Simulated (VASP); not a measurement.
# Y7P8 (a cell with a defect) in VASP: notebook

Runs on Y7P8 (a cell with a defect). Level: PBEsol. Tasks: single point.

Program: VASP 6.6.1. These are calculated values, not measurements. Logs are shortened: lines on timing, memory, paths and dates and some standing lists are left out, and cuts for length are marked.

### Step 1. The structure

The cell holds a defect, 15 atoms: a = 8.061 Å, b = 8.061 Å, c = 8.061 Å, α = 60.00°, β = 60.00°, γ = 60.00°.

### Step 2. Single point, PBEsol

File INCAR:

```
ALGO = Fast
EDIFF = 1E-6
ENCUT = 520
GGA = PS
ISIF = 2
ISMEAR = 1
LASPH = True
LCHARG = False
LREAL = Auto
LWAVE = False
NBANDS = 72
NELM = 100
PREC = Accurate
SIGMA = 0.15
```

File KPOINTS:

```
k-points
0
Gamma
  2 2 2
```

File POSCAR:

```
Y7P8
1.0
    0.0000000000      5.6997880000      5.6997880000
    5.6997880000      0.0000000000      5.6997880000
    5.6997880000      5.6997880000      0.0000000000
Y P
7 8
Direct
    0.2490427714      0.2748581175      0.2503101870
    0.2240354378      0.2590007734      0.7591784993
    0.2489683827      0.7225988054      0.2502421143
    0.2731916520      0.7432296605      0.7414536295
    0.7578857319      0.2590001593      0.2253283806
    0.7481031751      0.0943885106      0.7493674326
    0.7401611253      0.7432301868      0.2744836299
   -0.0107111879     -0.0081246004     -0.0094199118
    0.0572259881     -0.0021955203      0.4422594314
   -0.0073010610      0.5267035370     -0.0060061006
   -0.0089352446      0.4993726082      0.5081334604
    0.4409952616     -0.0021977133      0.0584922632
    0.5064864693      0.0133156707      0.5077819561
    0.5068594657      0.4993748013     -0.0076608990
    0.5093298207      0.4717305275      0.5106217986
```

Potentials or basis: VASP PAW PBE potentials, release 64 (Y_sv, P).

On the command line:

```console
> cat potpaw_PBE.64/Y_sv/POTCAR potpaw_PBE.64/P/POTCAR > POTCAR
> mpirun -np 1 vasp_std > vasp.out
```

OUTCAR:

```text
EDIFF = 1E-6
   ENCUT = 520
   GGA = PS
   ISIF = 2
   ISMEAR = 1
   LASPH = True
   LREAL = Auto
   NELM = 100
   PREC = Accurate

 ion  position               nearest neighbor table
   1  0.249  0.275  0.250-   9 2.72  12 2.72  14 2.76  11 2.76  10 2.92  13 2.94   3 3.61   5 3.94
                             2 3.94   4 3.95   7 3.95   7 4.13   4 4.13   2 4.13   5 4.13   6 4.29
   2  0.224  0.259  0.759-  11 2.76  13 2.85  15 2.85   8 2.87  10 2.87  12 2.96   6 3.71   5 3.76
                             3 3.93   1 3.94   4 4.04   4 4.04   1 4.13   3 4.15   5 4.30
   3  0.249  0.723  0.250-   9 2.71  12 2.71  14 2.75  11 2.75   8 2.96  15 2.97   1 3.61   5 3.93
                             2 3.93   4 3.93   7 3.93   7 4.15   4 4.15   2 4.15   5 4.15
   4  0.273  0.743  0.741-  14 2.76  10 2.84   8 2.85  15 2.87  13 2.88   9 2.96   6 3.72   7 3.76
                             3 3.93   1 3.95   2 4.04   2 4.04   1 4.13   3 4.15   7 4.30
   5  0.758  0.259  0.225-  14 2.76  13 2.85  15 2.85   8 2.87  10 2.87   9 2.96   6 3.71   2 3.76
                             3 3.93   1 3.94   7 4.04   7 4.04   1 4.13   3 4.15   2 4.30
   6  0.748  0.094  0.749-   9 2.60  12 2.60  15 2.94   8 2.97   5 3.71   2 3.71   4 3.72   7 3.72
                             1 4.29   1 4.29
   7  0.740  0.743  0.274-  11 2.76  10 2.84   8 2.85  15 2.87  13 2.88  12 2.96   6 3.72   4 3.76
                             3 3.93   1 3.95   5 4.04   5 4.04   1 4.13   3 4.15   4 4.30
   8  0.989  0.992  0.991-   4 2.85   7 2.85   2 2.87   5 2.87   3 2.96   6 2.97
   9  0.057  0.998  0.442-   6 2.60   3 2.71   1 2.72   4 2.96   5 2.96
  10  0.993  0.527  0.994-   7 2.84   4 2.84   5 2.87   2 2.87   1 2.92
  11  0.991  0.499  0.508-   3 2.75   1 2.76   2 2.76   7 2.76
  12  0.441  0.998  0.058-   6 2.60   3 2.71   1 2.72   7 2.96   2 2.96
  13  0.506  0.013  0.508-   2 2.85   5 2.85   4 2.88   7 2.88   1 2.94
  14  0.507  0.499  0.992-   3 2.75   1 2.76   5 2.76   4 2.76
  15  0.509  0.472  0.511-   5 2.85   2 2.85   4 2.87   7 2.87   6 2.94   3 2.97

  LATTYP: Found a face centered cubic cell.
 ALAT       =    11.3995760000

  Lattice vectors:

 A1 = (   0.0000000000,   5.6997880000,   5.6997880000)
 A2 = (   5.6997880000,   0.0000000000,   5.6997880000)
 A3 = (   5.6997880000,   5.6997880000,   0.0000000000)

Analysis of symmetry for initial positions (statically):
=====================================================================
 Subroutine PRICEL returns:
 Original cell was already a primitive cell.

 Routine SETGRP: Setting up the symmetry group for a
 face centered cubic supercell.

 Subroutine GETGRP returns: Found  1 space group operations
 (whereof  1 operations were pure point group operations)
 out of a pool of 48 trial point group operations.

The static configuration has the point symmetry C_1 .

Analysis of symmetry for dynamics (positions and initial velocities):
=====================================================================
 Subroutine PRICEL returns:
 Original cell was already a primitive cell.

 Routine SETGRP: Setting up the symmetry group for a
 face centered cubic supercell.

 Subroutine GETGRP returns: Found  1 space group operations
 (whereof  1 operations were pure point group operations)
 out of a pool of 48 trial point group operations.

The dynamic configuration has the point symmetry C_1 .

 Subroutine INISYM returns: Found  1 space group operations
 (whereof  1 operations are pure point group operations),
 and found     1 'primitive' translations

----------------------------------------------------------------------------------------

                                     Primitive cell

  volume of cell :     370.3447

  direct lattice vectors                    reciprocal lattice vectors
     0.000000000  5.699788000  5.699788000    -0.087722561  0.087722561  0.087722561
     5.699788000  0.000000000  5.699788000     0.087722561 -0.087722561  0.087722561
     5.699788000  5.699788000  0.000000000     0.087722561  0.087722561 -0.087722561

  length of vectors
     8.060717492  8.060717492  8.060717492     0.151939932  0.151939932  0.151939932

  position of ions in fractional coordinates (direct lattice)
     0.249042771  0.274858118  0.250310187
     0.224035438  0.259000773  0.759178499
     0.248968383  0.722598805  0.250242114
     0.273191652  0.743229660  0.741453630
     0.757885732  0.259000159  0.225328381
     0.748103175  0.094388511  0.749367433
     0.740161125  0.743230187  0.274483630
     0.989288812  0.991875400  0.990580088
     0.057225988  0.997804480  0.442259431
     0.992698939  0.526703537  0.993993899
     0.991064755  0.499372608  0.508133460
     0.440995262  0.997802287  0.058492263
     0.506486469  0.013315671  0.507781956
     0.506859466  0.499374801  0.992339101
     0.509329821  0.471730528  0.510621799

  ion indices of the primitive-cell ions
   primitive index   ion index
                 1           1
                 2           2
                 3           3
                 4           4
                 5           5
                 6           6
                 7           7
                 8           8
                 9           9
                10          10
                11          11
                12          12
                13          13
                14          14
                15          15

----------------------------------------------------------------------------------------

 KPOINTS: k-points

Automatic generation of k-mesh.
 Grid dimensions read from file:
 generate k-points for:    2    2    2

 Generating k-lattice:

  Cartesian coordinates                     Fractional coordinates (reciprocal lattice)
    -0.043861280  0.043861280  0.043861280     0.500000000  0.000000000  0.000000000
     0.043861280 -0.043861280  0.043861280     0.000000000  0.500000000  0.000000000
     0.043861280  0.043861280 -0.043861280     0.000000000  0.000000000  0.500000000

  Length of vectors
     0.075969966  0.075969966  0.075969966

  Shift w.r.t. Gamma in fractional coordinates (k-lattice)
     0.000000000  0.000000000  0.000000000

 Subroutine IBZKPT returns following result:
 ===========================================

 Found      8 irreducible k-points:

 Following reciprocal coordinates:
            Coordinates               Weight
  0.000000  0.000000  0.000000      1.000000
  0.500000  0.000000  0.000000      1.000000
  0.000000  0.500000  0.000000      1.000000
  0.000000  0.000000  0.500000      1.000000
  0.500000  0.500000  0.500000      1.000000
  0.500000  0.500000  0.000000      1.000000
  0.000000  0.500000  0.500000      1.000000
  0.500000  0.000000  0.500000      1.000000
   k-points           NKPTS =      8   k-points in BZ     NKDIM =      8   number of bands    NBANDS=     72
   number of dos      NEDOS =    301   number of ions     NIONS =     15
   total plane-waves  NPLWV = 216000
   dimension x,y,z NGX =    60 NGY =   60 NGZ =   60
   dimension x,y,z NGXF=   120 NGYF=  120 NGZF=  120
   ions per type =               7   8
   NGX,Y,Z   is equivalent  to a cutoff of  12.37, 12.37, 12.37 a.u.
   NGXF,Y,Z  is equivalent  to a cutoff of  24.75, 24.75, 24.75 a.u.
 SYSTEM =  unknown system
   PREC   = accura    normal or accurate (medium, high low for compatibility)
   ISTART =      0    job   : 0-new  1-cont  2-samecut
   ICHARG =      2    charge: 1-file 2-atom 10-const
   ISPIN  =      1    spin polarized calculation?
   LNONCOLLINEAR =      F non collinear calculations
   LSORBIT =      F    spin-orbit coupling
   LASPH  =      T    aspherical Exc in radial PAW
   ENCUT  =  520.0 eV  38.22 Ry    6.18 a.u.  14.99 14.99 14.99*2*pi/ulx,y,z
   NELM   =    100;   NELMIN=  2; NELMDL= -5     # of ELM steps
   EDIFF  = 0.1E-05   stopping-criterion for ELM
   LREAL  =      T    real-space projection
   EDIFFG = 0.1E-04   stopping-criterion for IOM
   NSW    =      0    number of steps for IOM
[... 5 lines left out ...]
   TEBEG  =    0.0;   TEEND  =   0.0 temperature during run
   PSTRESS=    0.0 pullay stress
   NELECT =     117.0000    total number of electrons
   NUPDOWN=      -1.0000    fix difference up-down
   EMIN   =  10.00;   EMAX   =-10.00  energy-range for DOS
   EFERMI =   0.00;   METHOD = LEGACY
   ISMEAR =     1;   SIGMA  =   0.15  broadening in eV -4-tet -1-fermi 0-gaus
   EFERMI_NEDOS =   21; number of points for ismear=-14 and -15
   IALGO  =     68    algorithm
   IMIX   =      4    mixing-type and parameters
     AMIX     =   0.40;   BMIX     =  1.00
     AMIX_MAG =   1.60;   BMIX_MAG =  1.00
  volume/ion in A,a.u.               =      24.69       166.61
  Fermi-wavevector in a.u.,A,eV,Ry     =   1.114983  2.107012 16.914575  1.243186
  Thomas-Fermi vector in A             =   2.251583
   LORBIT       =      0    0 simple, 1 ext, 2 COOP (PROOUT), +10 PAW based schemes
   GGA     = PS    functional components
   LHFCALC =     F    Hartree Fock is set to
   AEXX    =    0.0000 exact exchange contribution
   IVDW    =     0    specifies the selected vdW correction
   LEPSILON=     F    determine dielectric tensor
   LRPA    =     F    only Hartree local field effects (RPA)
 non-spin polarized calculation
 RMM-DIIS sequential band-by-band and
 Methfessel and Paxton  Order N= 1 SIGMA  =   0.15
  energy-cutoff  :      520.00
  volume of cell :      370.34
 maximum number of plane-waves:     10002
 NGX is ok and might be reduce to    60
   NGX = 29   NGY = 29   NGZ = 29

 number of electron     117.0000003 magnetization

 Free energy of the ion-electron system (eV)
  ---------------------------------------------------
  ext. energy  EPLUGINS =         0.00000000
  ---------------------------------------------------
  free energy    TOTEN  =      -110.70592641 eV

  energy without entropy =     -110.68731220  energy(sigma->0) =     -110.69972167

 E-fermi :   3.3861     XC(G=0):  -9.7503

 val. band max:        3.3684533528   @ k =   0.5000   0.0000   0.5000
 cond. band min:       3.4107636325   @ k =   0.0000   0.5000   0.0000
 fundamental gap:      0.0423102796
 Fermi energy:         3.3861481985

 k-point     1 :       0.0000    0.0000    0.0000
  band No.  band energies     occupation
      1     -38.8562      2.00000
      2     -38.4788      2.00000
      3     -38.4728      2.00000
      4     -38.4711      2.00000
      5     -38.4654      2.00000
      6     -38.1614      2.00000
[... 62 lines left out ...]
     69       6.4079      0.00000
     70       6.5410      0.00000

 k-point     2 :       0.5000    0.0000    0.0000
  band No.  band energies     occupation
      1     -38.8562      2.00000
      2     -38.4768      2.00000
      3     -38.4748      2.00000
      4     -38.4693      2.00000
      5     -38.4672      2.00000
      6     -38.1615      2.00000
[... 62 lines left out ...]
     69       6.1718     -0.00000
     70       6.3172     -0.00000

 k-point     3 :       0.0000    0.5000    0.0000
  band No.  band energies     occupation
      1     -38.8562      2.00000
      2     -38.4773      2.00000
      3     -38.4743      2.00000
      4     -38.4698      2.00000
      5     -38.4668      2.00000
      6     -38.1614      2.00000
[... 354 lines left out ...]
     69       6.5088      0.00000
     70       6.7795      0.00000

 k-point     8 :       0.5000    0.0000    0.5000
  band No.  band energies     occupation
      1     -38.8561      2.00000
      2     -38.4787      2.00000
      3     -38.4728      2.00000
      4     -38.4712      2.00000
      5     -38.4654      2.00000
      6     -38.1615      2.00000
[... 62 lines left out ...]
     69       6.7071      0.00000
     70       6.8485      0.00000
 [bands above 70 left out]

------------------------ aborting loop because EDIFF is reached ----------------------------------------

  FORCE on cell =-STRESS in cart. coord.  units (eV):
  Direction    XX          YY          ZZ          XY          YZ          ZX
  --------------------------------------------------------------------------------------
  -------------------------------------------------------------------------------------
  Total       -2.9980810    -11.9800509     -2.9982278     -0.0445855     -0.0418047     -2.4344194
  in kB      -12.9702348    -51.8278438    -12.9708701     -0.1928847     -0.1808545    -10.5317341
  external PRESSURE =     -25.9229829 kB  Pullay stress =       0.0000000 kB

 VOLUME and BASIS-vectors are now :
 -----------------------------------------------------------------------------
  energy-cutoff  :      520.00
  volume of cell :      370.34
      direct lattice vectors                 reciprocal lattice vectors
     0.000000000  5.699788000  5.699788000    -0.087722561  0.087722561  0.087722561
     5.699788000  0.000000000  5.699788000     0.087722561 -0.087722561  0.087722561
     5.699788000  5.699788000  0.000000000     0.087722561  0.087722561 -0.087722561

 POSITION                                       TOTAL-FORCE (eV/Angst)
 -----------------------------------------------------------------------------------
      2.99335      2.84621      2.98612        -0.175703      0.009609     -0.176984
      5.80341      5.60411      2.75320        -0.117903      0.041437     -0.047361
      5.54499      2.84539      5.53773        -0.055430     -0.002692     -0.055971
      8.46238      5.78326      5.79339        -0.042682     -0.030803     -0.107750
      2.76057      5.60411      5.79603        -0.047767      0.041447     -0.117174
      4.80923      8.53527      4.80202         1.212977      0.036982      1.211895
      5.80075      5.78326      8.45502        -0.107414     -0.030600     -0.043182
     11.29958     11.28483     11.29222        -0.001245      0.062260     -0.001144
      8.20806      2.84696      6.01345         0.006970     -0.003246     -0.251007
      8.66765     11.32373      8.66027        -0.125121      0.155690     -0.125122
      5.74257      8.54511      8.49518        -0.140990     -0.001304     -0.030310
      6.02065      2.84697      8.20084        -0.251981     -0.002611      0.006980
      2.97015      5.78111      2.96276        -0.131436     -0.173490     -0.129403
      8.50245      8.54511      5.73532        -0.029823     -0.002770     -0.141231
      5.59920      5.81351      5.59184         0.007548     -0.099908      0.007764
 -----------------------------------------------------------------------------------
    total drift:                                0.000513      0.001811      0.001247

  FREE ENERGIE OF THE ION-ELECTRON SYSTEM (eV)
  ---------------------------------------------------
  free  energy   TOTEN  =      -110.7059264080 eV

  energy  without entropy=     -110.6873122020  energy(sigma->0) =     -110.69972167
```

Wall time 18 min (1 thread of Intel Xeon Platinum 8259CL at 2.50GHz (Skylake/Cascade Lake), shared host); peak memory 0.56 GiB.

What came out:

```
Free energy            : -110.7059 eV
Pressure               : -2.6 GPa
Largest force          : 1.715 eV/Å
Band gap on the k mesh : none (metal or under the smearing width)
```

Forces on the atoms (eV/Å):
```
Y   -0.176  0.010 -0.177
Y   -0.118  0.041 -0.047
Y   -0.055 -0.003 -0.056
Y   -0.043 -0.031 -0.108
Y   -0.048  0.041 -0.117
Y    1.213  0.037  1.212
Y   -0.107 -0.031 -0.043
P   -0.001  0.062 -0.001
P    0.007 -0.003 -0.251
P   -0.125  0.156 -0.125
P   -0.141 -0.001 -0.030
P   -0.252 -0.003  0.007
P   -0.131 -0.173 -0.129
P   -0.030 -0.003 -0.141
P    0.008 -0.100  0.008
```

Stress tensor (GPa, compression positive):
```
-1.30 -0.02 -1.05
-0.02 -5.18 -0.02
-1.05 -0.02 -1.30
```

Caveat: the k mesh is coarse (spacing up to 0.48 Å⁻¹), so the values aren't converged; the PAW data sets were made with another functional, which shifts forces and pressure a little.

### Step 3. Single point, PBEsol

File INCAR:

```
SYSTEM = Y7P8
PREC = Accurate
ENCUT = 520
EDIFF = 1E-7
ISMEAR = 1
SIGMA = 0.15
LREAL = Auto
LASPH = .TRUE.
NELM = 60
ALGO = Fast
ISIF = 2
LWAVE = .FALSE.
LCHARG = .FALSE.
GGA = PS
NBANDS = 72
```

File KPOINTS:

```
Automatic mesh
0
G
  2 2 2
  0 0 0
```

File POSCAR:

```
Y7P8
1.0
    0.0000000000      5.6997880000      5.6997880000
    5.6997880000      0.0000000000      5.6997880000
    5.6997880000      5.6997880000      0.0000000000
Y P
7 8
Direct
    0.2489939099      0.2841150408      0.2501023722
    0.2202421388      0.2602955584      0.7600164252
    0.2489899624      0.7176382701      0.2501064952
    0.2767080986      0.7417103057      0.7407223742
    0.7588813830      0.2602958215      0.2213791109
    0.7476034196      0.0022971030      0.7487081976
    0.7395866302      0.7417088144      0.2778448953
   -0.0130814515     -0.0104369671     -0.0119438653
    0.0701002388      0.0007804676      0.4291930682
   -0.0130831182      0.5363152103     -0.0119460583
   -0.0118431598      0.5008369610      0.5110147079
    0.4280872376      0.0007760815      0.0712087011
    0.5126793312      0.0110740084      0.5138169174
    0.5098979120      0.5008407330     -0.0107261884
    0.5126756469      0.4632857398      0.5138137594
```

Potentials or basis: VASP PAW PBE potentials, release 64 (Y_sv, P).

On the command line:

```console
> cat potpaw_PBE.64/Y_sv/POTCAR potpaw_PBE.64/P/POTCAR > POTCAR
> mpirun -np 1 vasp_std > vasp.out
```

Run time: 16 min. Hardware: 1 thread of Intel Xeon Platinum 8259CL at 2.50GHz (Skylake/Cascade Lake), shared host; peak memory 0.55 GiB.

Results (log left out):

```yaml
Free_energy: -110.1903 eV
Pressure: -2.6 GPa
Largest_force: 0.039 eV/Å
Band_gap_on_the_k_mesh: none (metal or under the smearing width)
```

Forces on the atoms (eV/Å):
```
Y    0.019  0.003  0.019
Y   -0.026 -0.012  0.026
Y   -0.019  0.003 -0.019
Y    0.018  0.018 -0.018
Y    0.027 -0.012 -0.026
Y    0.001  0.019  0.000
Y   -0.018  0.017  0.018
P   -0.008 -0.005 -0.007
P   -0.009 -0.002  0.010
P    0.007 -0.005  0.007
P    0.000  0.002 -0.001
P    0.010 -0.001 -0.011
P    0.000 -0.014  0.001
P   -0.003  0.002  0.001
P    0.001 -0.014  0.000
```

Stress tensor (GPa, compression positive):
```
-0.78  0.00 -0.75
 0.00 -6.22  0.00
-0.75  0.00 -0.78
```

Levels at points of the mesh, in eV from the Fermi level:
```
           k point  band 57  band 58  band 59  band 60  band 61  band 62
(0.00, 0.00, 0.00)    -0.21     0.08     0.57     0.57     0.70     1.12
(0.50, 0.00, 0.00)    -0.55    -0.25    -0.18     0.08     1.05     1.61
(0.00, 0.50, 0.00)    -0.48    -0.01     0.02     0.92     1.44     1.71
(0.00, 0.00, 0.50)    -0.55    -0.25    -0.18     0.08     1.05     1.61
(0.50, 0.50, 0.50)    -0.48    -0.01     0.02     0.92     1.44     1.71
(0.50, 0.50, 0.00)    -0.57    -0.16    -0.01     0.02     0.69     1.18
(0.00, 0.50, 0.50)    -0.57    -0.16    -0.01     0.02     0.69     1.18
(0.50, 0.00, 0.50)    -0.40    -0.26    -0.04     0.75     0.75     1.92
```

Caveat: the k mesh is coarse (spacing up to 0.48 Å⁻¹), so the values aren't converged; the PAW data sets were made with another functional, which shifts forces and pressure a little.

(Continued in part 2 of 2.)
